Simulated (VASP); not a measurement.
# CdPd (P4/mmm) in VASP: notebook, part 2 of 2

VASP 6.6.1.

## 4. Vibrations by perturbation theory, PBEsol (16.80 Å³/atom)

This run uses another cell than the first one, of 16.80 Å³/atom.

INCAR

```
SYSTEM = CdPd
ALGO     = Normal         ! electronic algorithm
EDIFF    = 1E-8           ! SCF threshold, eV
ENCUT    = 520            ! plane-wave cutoff, eV
GGA      = PS             ! functional
IBRION   = 8              ! ionic algorithm
ISIF     = 2              ! what is computed and relaxed
ISMEAR   = -1             ! smearing method
LASPH    = .True.         ! aspherical terms in the spheres
LCHARG   = .True.         ! write CHGCAR
LREAL    = .False.        ! projectors in reciprocal space
LWAVE    = .False.        ! write WAVECAR
NBANDS   = 18             ! bands
NELM     = 60             ! most SCF steps
NSW      = 1              ! ionic steps
PREC     = Accurate       ! precision mode
SIGMA    = 0.05           ! smearing width, eV
```

KPOINTS

```
k-points
0
Gamma
  12 12 10
  0 0 0
```

POSCAR

```
CdPd
1.0
    3.0203989969      0.0000000000      0.0000000000
    0.0000000000      3.0203989969      0.0000000000
    0.0000000000      0.0000000000      3.6826225629
Cd Pd
1 1
Direct
    0.0000000000      0.0000000000      0.0000000000
    0.5000000000      0.5000000000      0.5000000000
```

Potentials or basis: VASP PAW PBE potentials, release 64 (Cd, Pd).

Launch:

```bash
$ cat potpaw_PBE.64/Cd/POTCAR potpaw_PBE.64/Pd/POTCAR > POTCAR
$ mpirun -np 1 vasp_std > vasp.out
```

OUTCAR:

```text
SYSTEM = CdPd
   EDIFF = 1E-8
   ENCUT = 520
   GGA = PS
   IBRION = 8
   ISIF = 2
   ISMEAR = -1
   LASPH = .True.
   LREAL = .False.
   NELM = 60
   NSW = 1
   PREC = Accurate

 ion  position               nearest neighbor table
   1  0.000  0.000  0.000-   2 2.82   2 2.82   2 2.82   2 2.82   2 2.82   2 2.82   2 2.82   2 2.82

   2  0.500  0.500  0.500-   1 2.82   1 2.82   1 2.82   1 2.82   1 2.82   1 2.82   1 2.82   1 2.82

  LATTYP: Found a simple tetragonal cell.
 ALAT       =     3.0203989969
 C/A-ratio  =     1.2192503595

  Lattice vectors:

 A1 = (   3.0203989969,   0.0000000000,   0.0000000000)
 A2 = (   0.0000000000,   3.0203989969,   0.0000000000)
 A3 = (   0.0000000000,   0.0000000000,   3.6826225629)

Analysis of symmetry for initial positions (statically):
=====================================================================
 Subroutine PRICEL returns:
 Original cell was already a primitive cell.

 Routine SETGRP: Setting up the symmetry group for a
 simple tetragonal supercell.

 Subroutine GETGRP returns: Found 16 space group operations
 (whereof 16 operations were pure point group operations)
 out of a pool of 16 trial point group operations.

The static configuration has the point symmetry D_4h.

Analysis of symmetry for dynamics (positions and initial velocities):
=====================================================================
 Subroutine PRICEL returns:
 Original cell was already a primitive cell.

 Routine SETGRP: Setting up the symmetry group for a
 simple tetragonal supercell.

 Subroutine GETGRP returns: Found 16 space group operations
 (whereof 16 operations were pure point group operations)
 out of a pool of 16 trial point group operations.

The dynamic configuration has the point symmetry D_4h.

 Subroutine INISYM returns: Found 16 space group operations
 (whereof 16 operations are pure point group operations),
 and found     1 'primitive' translations

----------------------------------------------------------------------------------------

                                     Primitive cell

  volume of cell :      33.5959

  direct lattice vectors                    reciprocal lattice vectors
     3.020398997  0.000000000  0.000000000     0.331082086  0.000000000  0.000000000
     0.000000000  3.020398997  0.000000000     0.000000000  0.331082086  0.000000000
     0.000000000  0.000000000  3.682622563     0.000000000  0.000000000  0.271545613

  length of vectors
     3.020398997  3.020398997  3.682622563     0.331082086  0.331082086  0.271545613

  position of ions in fractional coordinates (direct lattice)
     0.000000000  0.000000000  0.000000000
[... 127 lines left out ...]

 E-fermi :   6.1554     XC(G=0): -12.5819

 val. band max:        6.1514083048   @ k =   0.5000   0.5000   0.0000
 cond. band min:       6.2064976121   @ k =   0.3333   0.0833   0.4000
 fundamental gap:      0.0550893073
 Fermi energy:         6.1554277562

 k-point     1 :       0.0000    0.0000    0.0000
  band No.  band energies     occupation
      1      -3.2313      2.00000
      2      -3.0612      2.00000
      3      -2.4666      2.00000
      4      -2.1695      2.00000
      5      -2.1695      2.00000
      6      -1.9153      2.00000
[... 481 lines left out ...]
      5      -1.8358      2.00000
      6       1.8450      2.00000
[... 10 lines left out ...]
     17      18.1920      0.00000
     18      18.5520      0.00000

 [... further k-points ...]

------------------------ aborting loop because EDIFF is reached ----------------------------------------

  FORCE on cell =-STRESS in cart. coord.  units (eV):
  Direction    XX          YY          ZZ          XY          YZ          ZX
  --------------------------------------------------------------------------------------
  -------------------------------------------------------------------------------------
  Total       -0.3820729     -0.3820729     -0.3562433      0.0000000      0.0000000      0.0000000
  in kB      -18.2209501    -18.2209501    -16.9891427      0.0000000      0.0000000      0.0000000
  external PRESSURE =     -17.8103476 kB  Pullay stress =       0.0000000 kB

 VOLUME and BASIS-vectors are now :
 -----------------------------------------------------------------------------
  energy-cutoff  :      520.00
  volume of cell :       33.60
      direct lattice vectors                 reciprocal lattice vectors
     3.020398997  0.000000000  0.000000000     0.331082086  0.000000000  0.000000000
     0.000000000  3.020398997  0.000000000     0.000000000  0.331082086  0.000000000
     0.000000000  0.000000000  3.682622563     0.000000000  0.000000000  0.271545613

 POSITION                                       TOTAL-FORCE (eV/Angst)
 -----------------------------------------------------------------------------------
      0.00000      0.00000      0.00000         0.000000      0.000000      0.000000
      1.51020      1.51020      1.84131         0.000000      0.000000      0.000000
 -----------------------------------------------------------------------------------
    total drift:                                0.000000      0.000000     -0.000000

  FREE ENERGIE OF THE ION-ELECTRON SYSTEM (eV)
  ---------------------------------------------------
  free  energy   TOTEN  =        -7.9906633460 eV

  energy  without entropy=       -7.9876820458  energy(sigma->0) =       -7.98917270

[... ionic steps 2 to 3 ...]

--------------------------------------- Ionic step        4  -------------------------------------------

------------------------ aborting loop because EDIFF is reached ----------------------------------------
[... 11 lines left out ...]
[... ionic steps 8 to 8 ...]

--------------------------------------- Ionic step        9  -------------------------------------------

 Free energy of the ion-electron system (eV)
  ---------------------------------------------------
  ---------------------------------------------------
  free energy    TOTEN  =        -0.26295865 eV

  energy without entropy =       -0.26295865

------------------------ aborting loop because EDIFF is reached ----------------------------------------

 INTERNAL STRAIN TENSOR  FOR ION    2  DIRECTION 3   (eV/Angst):
 -----------------------------------------------------------------------------
    -0.00004  0.00000  0.00000
     0.00000 -0.00004 -0.00000
     0.00000 -0.00000  0.01876

 INTERNAL STRAIN TENSOR FOR ION    2 for displacements in x,y,z  (eV/Angst):
          X           Y           Z          XY          YZ          ZX
  --------------------------------------------------------------------------------
  x     0.00000     0.00000     0.00000     0.00000     0.00000     0.00000
  y     0.00000     0.00000     0.00000     0.00000     0.00000     0.00000
  z     0.00000     0.00000     0.00000     0.00000     0.00000     0.00000

 SECOND DERIVATIVES (NOT SYMMETRIZED)
 ------------------------------------
               1X          1Y          1Z          2X          2Y          2Z
  1X    -4.260604    0.000000    0.000000    4.260604    0.000000    0.000000
  1Y     0.000000   -4.260604    0.000000    0.000000    4.260604    0.000000
  1Z     0.000000   -0.000000   -6.571802   -0.000000    0.000000    6.571802
  2X     4.261615    0.000000    0.000000   -4.261615    0.000000    0.000000
  2Y     0.000000    4.261615    0.000000    0.000000   -4.261615    0.000000
  2Z     0.000000    0.000000    6.561815    0.000000    0.000000   -6.561815

 Eigenvectors and eigenvalues of the dynamical matrix
 ----------------------------------------------------

   1 f  =    5.418285 THz    34.044086 2PiTHz  180.734521 cm-1    22.408215 meV
             X         Y         Z           dx          dy          dz
      0.000000  0.000000  0.000000    -0.000000   -0.000000   -0.697633
      1.510199  1.510199  1.841311    -0.000000    0.000000    0.716456
[... 21 lines left out ...]
   6 f/i=    0.002059 THz     0.012939 2PiTHz    0.068691 cm-1     0.008517 meV
             X         Y         Z           dx          dy          dz
      0.000000  0.000000  0.000000     0.000000    0.000000    0.716456
      1.510199  1.510199  1.841311     0.000000    0.000000    0.697633

--------------------------------------------------------------------------------------------------------

 ELASTIC MODULI CONTR FROM IONIC RELAXATION (kBar)
 Direction    XX          YY          ZZ          XY          YZ          ZX
 --------------------------------------------------------------------------------
 XX           0.0000      0.0000      0.0000      0.0000      0.0000      0.0000
 YY           0.0000      0.0000      0.0000      0.0000      0.0000      0.0000
 ZZ           0.0000      0.0000      0.0000      0.0000      0.0000      0.0000
 XY           0.0000      0.0000      0.0000      0.0000      0.0000      0.0000
 YZ           0.0000      0.0000      0.0000      0.0000      0.0000      0.0000
 ZX           0.0000      0.0000      0.0000      0.0000      0.0000      0.0000
 --------------------------------------------------------------------------------
```

Run time: 15 min. Hardware: 1 thread of Intel Xeon 8259CL, shared host; peak memory 0.65 GiB.

What came out:

```yaml
Highest_phonon_frequency_at_Γ: 181 cm⁻¹
```

Phonon frequencies in cm⁻¹ (negative: imaginary):
```
              q point        frequencies
(0.000, 0.000, 0.000)  0 0 0 146 146 181
```

Caveat: the cell stands under pressure or tension, which shifts response properties; the PAW data sets were made with another functional, which shifts forces and pressure a little.
